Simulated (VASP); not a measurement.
# LiPb (R-3m) in VASP: notebook

The runs below take LiPb through single point, with r2SCAN.

Program: VASP 6.6.1. These are calculated values, not measurements. Logs are shortened: lines on timing, memory, paths and dates and some standing lists are left out, and cuts for length are marked.

## Step 1: The cell of the first run

It takes space group R-3m (No. 166, trigonal). The conventional cell has a = 5.112 Å, b = 5.112 Å, c = 6.033 Å, α = 90.00°, β = 90.00°, γ = 120.00°. Within 4.0 Å of Li (site symmetry -3m) lie 8 Pb at 3.02 to 3.12 Å and 6 Li at 3.57 Å. Pb (site symmetry -3m) has 8 Li at 3.02 to 3.12 Å and 6 Pb at 3.57 Å within 4.0 Å.

## Step 2: Single point, r2SCAN (strain +0.025 along x and y, -0.025 along z)

POSCAR

```
LiPb
1.0
    2.5558377910      1.4756136366      2.0111032500
   -2.5558377910      1.4756136366      2.0111032500
    0.0000000000     -2.9512272733      2.0111032500
Li Pb
1 1
Direct
    0.5000000000      0.5000000000      0.5000000000
    0.0000000000      0.0000000000      0.0000000000
```

INCAR.step1

```
SYSTEM = LiPb
ALGO = Normal
EDIFF = 1E-4
ENCUT = 520
GGA = PE
ISMEAR = 0
LASPH = .True.
LCHARG = .False.
LREAL = .False.
LWAVE = .True.
NBANDS = 16
NELM = 100
PREC = Accurate
SIGMA = 0.15
```

INCAR.step2

```
SYSTEM = LiPb
ALGO = Normal
EDIFF = 1E-6
ENCUT = 520
ISIF = 2
ISMEAR = 0
ISTART = 1
LASPH = .True.
LCHARG = .False.
LMIXTAU = .True.
LREAL = .False.
LWAVE = .False.
METAGGA = R2SCAN
NBANDS = 16
NELM = 100
PREC = Accurate
SIGMA = 0.15
```

KPOINTS

```
k-points
0
Gamma
  12 12 12
  0 0 0
```

Potentials or basis: VASP PAW PBE potentials, release 64 (Li_sv, Pb_d).

The run is started by

```bash
cat potpaw_PBE.64/Li_sv/POTCAR potpaw_PBE.64/Pb_d/POTCAR > POTCAR
cp INCAR.step1 INCAR
mpirun -np 1 vasp_std > vasp.out
cp INCAR.step2 INCAR
mpirun -np 1 vasp_std > vasp.out
```

OUTCAR:

```text
SYSTEM = LiPb
   EDIFF = 1E-6
   ENCUT = 520
   ISIF = 2
   ISMEAR = 0
   ISTART = 1
   LASPH = .True.
   LREAL = .False.
   METAGGA = R2SCAN
   NELM = 100
   PREC = Accurate

 ion  position               nearest neighbor table
   1  0.500  0.500  0.500-   2 3.02   2 3.02   2 3.12   2 3.12   2 3.12   2 3.12   2 3.12   2 3.12

   2  0.000  0.000  0.000-   1 3.02   1 3.02   1 3.12   1 3.12   1 3.12   1 3.12   1 3.12   1 3.12

  LATTYP: Found a trigonal (rhomboedric) cell.
 ALAT       =     3.5713133019
 COS(alpha) =    -0.0243318289

  Lattice vectors:

 A1 = (   2.5558377910,   1.4756136366,   2.0111032500)
 A2 = (  -2.5558377910,   1.4756136366,   2.0111032500)
 A3 = (   0.0000000000,  -2.9512272733,   2.0111032500)

Analysis of symmetry for initial positions (statically):
=====================================================================
 Subroutine PRICEL returns:
 Original cell was already a primitive cell.

 Routine SETGRP: Setting up the symmetry group for a
 trigonal (rhombohedral) supercell.

 Subroutine GETGRP returns: Found 12 space group operations
 (whereof 12 operations were pure point group operations)
 out of a pool of 12 trial point group operations.

The static configuration has the point symmetry D_3d.

Analysis of symmetry for dynamics (positions and initial velocities):
=====================================================================
 Subroutine PRICEL returns:
 Original cell was already a primitive cell.

 Routine SETGRP: Setting up the symmetry group for a
 trigonal (rhombohedral) supercell.

 Subroutine GETGRP returns: Found 12 space group operations
 (whereof 12 operations were pure point group operations)
 out of a pool of 12 trial point group operations.

The dynamic configuration has the point symmetry D_3d.

 Subroutine INISYM returns: Found 12 space group operations
 (whereof 12 operations are pure point group operations),
 and found     1 'primitive' translations

----------------------------------------------------------------------------------------

                                     Primitive cell

  volume of cell :      45.5084

  direct lattice vectors                    reciprocal lattice vectors
     2.555837791  1.475613637  2.011103250     0.195630568  0.112947361  0.165746504
    -2.555837791  1.475613637  2.011103250    -0.195630568  0.112947361  0.165746504
     0.000000000 -2.951227273  2.011103250     0.000000000 -0.225894723  0.165746504

  length of vectors
     3.571313302  3.571313302  3.571313302     0.280179102  0.280179102  0.280179102

  position of ions in fractional coordinates (direct lattice)
     0.500000000  0.500000000  0.500000000
     0.000000000  0.000000000  0.000000000

  ion indices of the primitive-cell ions
   primitive index   ion index
                 1           1
                 2           2

----------------------------------------------------------------------------------------

 KPOINTS: k-points

Automatic generation of k-mesh.
 Grid dimensions read from file:
 generate k-points for:   12   12   12

 Generating k-lattice:

  Cartesian coordinates                     Fractional coordinates (reciprocal lattice)
     0.016302547  0.009412280  0.013812209     0.083333333  0.000000000 -0.000000000
    -0.016302547  0.009412280  0.013812209     0.000000000  0.083333333 -0.000000000
     0.000000000 -0.018824560  0.013812209    -0.000000000 -0.000000000  0.083333333

  Length of vectors
     0.023348259  0.023348259  0.023348259

  Shift w.r.t. Gamma in fractional coordinates (k-lattice)
     0.000000000  0.000000000  0.000000000

 Subroutine IBZKPT returns following result:
 ===========================================

 Found    189 irreducible k-points:

 Following reciprocal coordinates:
            Coordinates               Weight
  0.000000  0.000000  0.000000      1.000000
  0.083333  0.000000 -0.000000      6.000000
  0.166667 -0.000000 -0.000000      6.000000
  0.250000  0.000000 -0.000000      6.000000
  0.333333  0.000000 -0.000000      6.000000
  0.416667  0.000000 -0.000000      6.000000
[... 16 lines left out ...]
  0.500000  0.166667 -0.000000     12.000000
 -0.416667  0.166667  0.000000     12.000000
 [... further k-points ...]
   k-points           NKPTS =    189   k-points in BZ     NKDIM =    189   number of bands    NBANDS=     16
   number of dos      NEDOS =    301   number of ions     NIONS =      2
   total plane-waves  NPLWV =  21952
   dimension x,y,z NGX =    28 NGY =   28 NGZ =   28
   dimension x,y,z NGXF=    56 NGYF=   56 NGZF=   56
   ions per type =               1   1
   NGX,Y,Z   is equivalent  to a cutoff of  13.03, 13.03, 13.03 a.u.
   NGXF,Y,Z  is equivalent  to a cutoff of  26.07, 26.07, 26.07 a.u.
 SYSTEM =  LiPb
   PREC   = accura    normal or accurate (medium, high low for compatibility)
   ISTART =      1    job   : 0-new  1-cont  2-samecut
   ICHARG =      0    charge: 1-file 2-atom 10-const
   ISPIN  =      1    spin polarized calculation?
   LNONCOLLINEAR =      F non collinear calculations
   LSORBIT =      F    spin-orbit coupling
   LASPH  =      T    aspherical Exc in radial PAW
   ENCUT  =  520.0 eV  38.22 Ry    6.18 a.u.   6.64  6.64  6.64*2*pi/ulx,y,z
   NELM   =    100;   NELMIN=  2; NELMDL=  0     # of ELM steps
   EDIFF  = 0.1E-05   stopping-criterion for ELM
   LREAL  =      F    real-space projection
   EDIFFG = 0.1E-04   stopping-criterion for IOM
   NSW    =      0    number of steps for IOM
   IBRION =     -1    ionic relax: 0-MD 1-quasi-New 2-CG
   NFREE  =      0    steps in history (QN), initial steepest desc. (CG)
   ISIF   =      2    stress and relaxation
   ISYM   =      2    0-nonsym 1-usesym 2-fastsym
   POTIM  = 0.5000    time-step for ionic-motion
   TEBEG  =    0.0;   TEEND  =   0.0 temperature during run
   PSTRESS=    0.0 pullay stress
   NELECT =      17.0000    total number of electrons
   NUPDOWN=      -1.0000    fix difference up-down
   EMIN   =  10.00;   EMAX   =-10.00  energy-range for DOS
   EFERMI =   0.00;   METHOD = LEGACY
   ISMEAR =     0;   SIGMA  =   0.15  broadening in eV -4-tet -1-fermi 0-gaus
   EFERMI_NEDOS =   21; number of points for ismear=-14 and -15
   IALGO  =     38    algorithm
   IMIX   =      4    mixing-type and parameters
     AMIX     =   0.40;   BMIX     =  1.00
     AMIX_MAG =   1.60;   BMIX_MAG =  1.00
  volume/ion in A,a.u.               =      22.75       153.55
  Fermi-wavevector in a.u.,A,eV,Ry     =   1.179037  2.228056 18.913830  1.390127
  Thomas-Fermi vector in A             =   2.315355
   LORBIT       =      0    0 simple, 1 ext, 2 COOP (PROOUT), +10 PAW based schemes
   METAGGA = R2SCAN    functional components
   LHFCALC =     F    Hartree Fock is set to
   AEXX    =    0.0000 exact exchange contribution
   IVDW    =     0    specifies the selected vdW correction
   LEPSILON=     F    determine dielectric tensor
   LRPA    =     F    only Hartree local field effects (RPA)
 non-spin polarized calculation
 Gauss-broadening in eV      SIGMA  =   0.15
  energy-cutoff  :      520.00
  volume of cell :       45.51
 maximum number of plane-waves:      1246
   NGX = 13   NGY = 13   NGZ = 13

 number of electron      17.0000014 magnetization

 Free energy of the ion-electron system (eV)
  ---------------------------------------------------
  ext. energy  EPLUGINS =         0.00000000
  ---------------------------------------------------
  free energy    TOTEN  =       -59.31487819 eV

  energy without entropy =      -59.30533611  energy(sigma->0) =      -59.31010715

 E-fermi :   5.3044     XC(G=0): -10.0625

 val. band max:        5.2909842221   @ k =   0.5000   0.2500  -0.0000
 cond. band min:       5.3092924028   @ k =   0.1667  -0.0000  -0.0000
 fundamental gap:      0.0183081806
 Fermi energy:         5.3043697618

 k-point     1 :       0.0000    0.0000    0.0000
  band No.  band energies     occupation
      1     -43.2596      2.00000
      2     -12.1882      2.00000
      3     -12.1882      2.00000
      4     -11.9477      2.00000
      5     -11.9419      2.00000
      6     -11.9419      2.00000
[... 8 lines left out ...]
     15      18.5851      0.00000
     16      19.4657      0.00000

 k-point     2 :       0.0833    0.0000   -0.0000
  band No.  band energies     occupation
      1     -43.2595      2.00000
      2     -12.1872      2.00000
      3     -12.1734      2.00000
      4     -11.9519      2.00000
      5     -11.9471      2.00000
      6     -11.9425      2.00000
[... 8 lines left out ...]
     15      18.2238      0.00000
     16      19.0365      0.00000

 k-point     3 :       0.1667   -0.0000   -0.0000
  band No.  band energies     occupation
      1     -43.2594      2.00000
      2     -12.1845      2.00000
      3     -12.1331      2.00000
      4     -11.9659      2.00000
      5     -11.9613      2.00000
      6     -11.9418      2.00000
[... 8 lines left out ...]
     15      17.1831      0.00000
     16      18.1597      0.00000

 k-point     4 :       0.2500    0.0000   -0.0000
  band No.  band energies     occupation
      1     -43.2591      2.00000
      2     -12.1808      2.00000
      3     -12.0785      2.00000
      4     -11.9855      2.00000
      5     -11.9807      2.00000
      6     -11.9402      2.00000
[... 8 lines left out ...]
     15      16.5654      0.00000
     16      17.7838      0.00000
[... 324 lines left out ...]
 k-point    22 :       0.4167    0.1667   -0.0000
  band No.  band energies     occupation
      1     -43.2583      2.00000
      2     -12.1371      2.00000
      3     -12.0421      2.00000
      4     -12.0140      2.00000
      5     -11.9599      2.00000
      6     -11.9547      2.00000
[... 8 lines left out ...]
     15      16.8790      0.00000
     16      17.7625      0.00000

 k-point    23 :       0.5000    0.1667   -0.0000
  band No.  band energies     occupation
      1     -43.2583      2.00000
      2     -12.1359      2.00000
      3     -12.0482      2.00000
      4     -12.0191      2.00000
      5     -11.9562      2.00000
      6     -11.9431      2.00000
[... 8 lines left out ...]
     15      16.9832      0.00000
     16      17.6109      0.00000

 k-point    24 :      -0.4167    0.1667    0.0000
  band No.  band energies     occupation
      1     -43.2583      2.00000
      2     -12.1370      2.00000
      3     -12.0431      2.00000
      4     -12.0139      2.00000
      5     -11.9595      2.00000
      6     -11.9545      2.00000
[... 8 lines left out ...]
     15      16.4353      0.00000
     16      18.4374      0.00000

 [... further k-points ...]
[... 5 lines left out ...]
  --------------------------------------------------------------------------------------
  -------------------------------------------------------------------------------------
  Total       -0.3830598     -0.3830598      0.0191136      0.0000000     -0.0000000      0.0000000
  in kB      -13.4860759    -13.4860759      0.6729161      0.0000000     -0.0000000      0.0000000
  external PRESSURE =      -8.7664119 kB  Pullay stress =       0.0000000 kB

 VOLUME and BASIS-vectors are now :
 -----------------------------------------------------------------------------
  energy-cutoff  :      520.00
  volume of cell :       45.51
      direct lattice vectors                 reciprocal lattice vectors
     2.555837791  1.475613637  2.011103250     0.195630568  0.112947361  0.165746504
    -2.555837791  1.475613637  2.011103250    -0.195630568  0.112947361  0.165746504
     0.000000000 -2.951227273  2.011103250     0.000000000 -0.225894723  0.165746504

 POSITION                                       TOTAL-FORCE (eV/Angst)
 -----------------------------------------------------------------------------------
      0.00000     -0.00000      3.01665        -0.000000      0.000000      0.000000
      0.00000      0.00000      0.00000         0.000000     -0.000000     -0.000000
 -----------------------------------------------------------------------------------
    total drift:                               -0.000000     -0.000000      0.000000

  FREE ENERGIE OF THE ION-ELECTRON SYSTEM (eV)
  ---------------------------------------------------
  free  energy   TOTEN  =       -59.3148781872 eV

  energy  without entropy=      -59.3053361069  energy(sigma->0) =      -59.31010715
```

Wall time 6.8 min (1 thread of Intel Xeon Platinum 8259CL at 2.50GHz (Skylake/Cascade Lake), shared host); peak memory 0.26 GiB.

What came out:

```yaml
Free_energy: -59.3149 eV
Band_gap_on_the_k_mesh: zero (an odd number of electrons rules out a gap without spin polarisation)
```

Caveat: the cell differs from its parent crystal (strain +0.025 along x and y, -0.025 along z); the cutoff is under 1.25 times the usual one of these potentials, so pressure, stress and relaxed cells hold a basis-set (Pulay) error; the PAW data sets were made with another functional, which shifts forces and pressure a little; spin-orbit coupling is left out, which moves the levels of the heavy elements.

## Step 3: Single point, r2SCAN (strain +0.000 along x and y, +0.025 along z)

POSCAR

```
LiPb
1.0
    2.4935002839      1.4396230601      2.1142367500
   -2.4935002839      1.4396230601      2.1142367500
    0.0000000000     -2.8792461203      2.1142367500
Li Pb
1 1
Direct
    0.5000000000      0.5000000000      0.5000000000
    0.0000000000      0.0000000000      0.0000000000
```

INCAR.step1

```
PREC = Accurate
ENCUT = 520
ISMEAR = 0
SIGMA = 0.15
LREAL = False
LASPH = True
NELM = 60
NBANDS = 16
GGA = PE
ALGO = Normal
EDIFF = 1E-4
LWAVE = True
LCHARG = False
```

INCAR.step2

```
PREC = Accurate
ENCUT = 520
EDIFF = 1E-7
ISMEAR = 0
SIGMA = 0.15
LREAL = False
LASPH = True
NELM = 60
ALGO = Normal
ISIF = 2
LWAVE = False
LCHARG = False
METAGGA = R2SCAN
LMIXTAU = True
NBANDS = 16
ISTART = 1
```

KPOINTS

```
regular mesh
0
Gamma
  12 12 12
```

Potentials or basis: VASP PAW PBE potentials, release 64 (Li_sv, Pb_d).

The run is started by

```bash
cat potpaw_PBE.64/Li_sv/POTCAR potpaw_PBE.64/Pb_d/POTCAR > POTCAR
cp INCAR.step1 INCAR
mpirun -np 1 vasp_std > vasp.out
cp INCAR.step2 INCAR
mpirun -np 1 vasp_std > vasp.out
```

Run time: 7.3 min. Hardware: 1 thread of Intel Xeon Platinum 8259CL at 2.50GHz (Skylake/Cascade Lake), shared host; peak memory 0.26 GiB.

The run converged. Its results:

- Free energy: -59.3151 eV
- Band gap on the k mesh: zero (an odd number of electrons rules out a gap without spin polarisation)

Levels at points of the mesh, in eV from the Fermi level:
| k point | band 6 | band 7 | band 8 | band 9 | band 10 | band 11 | band 12 | band 13 |
| --- | --- | --- | --- | --- | --- | --- | --- | --- |
| (0.00, 0.00, 0.00) | -17.24 | -10.95 | 2.28 | 2.28 | 2.58 | 6.04 | 6.69 | 6.69 |
| (0.50, 0.00, 0.00) | -17.24 | -9.38 | -4.13 | 4.55 | 4.73 | 6.40 | 7.80 | 8.05 |
| (0.50, 0.50, 0.00) | -17.12 | -7.63 | -2.99 | -2.81 | 2.62 | 6.46 | 9.08 | 9.69 |
| (0.50, 0.50, 0.50) | -17.11 | -6.01 | -0.94 | -0.64 | -0.64 | 2.63 | 2.91 | 2.91 |

Caveat: the cell differs from its parent crystal (strain +0.000 along x and y, +0.025 along z); the cutoff is under 1.25 times the usual one of these potentials, so pressure, stress and relaxed cells hold a basis-set (Pulay) error; the PAW data sets were made with another functional, which shifts forces and pressure a little; spin-orbit coupling is left out, which moves the levels of the heavy elements.

## Step 4: Single point, r2SCAN (strain +0.025 along x and y, +0.000 along z)

POSCAR

```
LiPb
1.0
    2.5558377910      1.4756136366      2.0626700000
   -2.5558377910      1.4756136366      2.0626700000
    0.0000000000     -2.9512272733      2.0626700000
Li Pb
1 1
Direct
    0.5000000000      0.5000000000      0.5000000000
    0.0000000000      0.0000000000      0.0000000000
```

INCAR.step1

```
  PREC = Accurate
  ENCUT = 520
  ISMEAR = 0
  SIGMA = 0.15
  LREAL = False
  LASPH = True
  NELM = 100
  NBANDS = 16
  GGA = PE
  ALGO = Normal
  EDIFF = 1E-4
  LWAVE = True
  LCHARG = False
```

INCAR.step2

```
  PREC = Accurate
  ENCUT = 520
  EDIFF = 1E-6
  ISMEAR = 0
  SIGMA = 0.15
  LREAL = False
  LASPH = True
  NELM = 100
  ALGO = Normal
  ISIF = 2
  LWAVE = False
  LCHARG = False
  METAGGA = R2SCAN
  LMIXTAU = True
  NBANDS = 16
  ISTART = 1
```

KPOINTS is that of step 3.

The run is started by

```bash
cat potpaw_PBE.64/Li_sv/POTCAR potpaw_PBE.64/Pb_d/POTCAR > POTCAR
cp INCAR.step1 INCAR
mpirun -np 1 vasp_std > vasp.out
cp INCAR.step2 INCAR
mpirun -np 1 vasp_std > vasp.out
```

Wall time 5.8 min (1 thread of Intel Xeon Platinum 8259CL at 2.50GHz (Skylake/Cascade Lake), shared host); peak memory 0.27 GiB.

The run converged. Its results:

* Free energy: -59.3103 eV
* Band gap on the k mesh: zero (an odd number of electrons rules out a gap without spin polarisation)

Levels at points of the mesh, in eV from the Fermi level:
```
           k point  band 7  band 8  band 9  band 10  band 11  band 12
(0.00, 0.00, 0.00)  -10.83    2.28    2.37     2.37     5.81     6.61
(0.50, 0.00, 0.00)   -9.31   -4.03    4.52     4.57     6.28     7.81
(0.50, 0.50, 0.00)   -7.63   -2.85   -2.79     2.58     6.35     9.15
(0.50, 0.50, 0.50)   -6.08   -0.74   -0.74    -0.65     2.77     2.77
```

Caveat: the cell differs from its parent crystal (strain +0.025 along x and y, +0.000 along z); the cutoff is under 1.25 times the usual one of these potentials, so pressure, stress and relaxed cells hold a basis-set (Pulay) error; the PAW data sets were made with another functional, which shifts forces and pressure a little; spin-orbit coupling is left out, which moves the levels of the heavy elements.

## Step 5: The runs side by side

```tsv
cell	gap on the mesh (eV)
a = 3.571 Å, angles 91.4°, 2 atoms	none
a = 3.572 Å, angles 88.5°, 2 atoms	none
a = 3.601 Å, angles 90.4°, 2 atoms	none
```

Alike in all rows: task single point; level r2SCAN; potentials or basis VASP PAW PBE potentials, release 64 (Li_sv, Pb_d); no spin polarisation; k mesh 12 × 12 × 12; cutoff (eV) 520; smearing gaussian 0.15 eV.

Caveats: the cutoff is under 1.25 times the usual one of these potentials, so pressure, stress and relaxed cells hold a basis-set (Pulay) error; the PAW data sets were made with another functional, which shifts forces and pressure a little; spin-orbit coupling is left out, which moves the levels of the heavy elements.

Total energies depend on the potentials used, so only differences within one code and one set of settings carry meaning.

The gap in the log of VASP goes by the Fermi energy; the results here count the filled bands.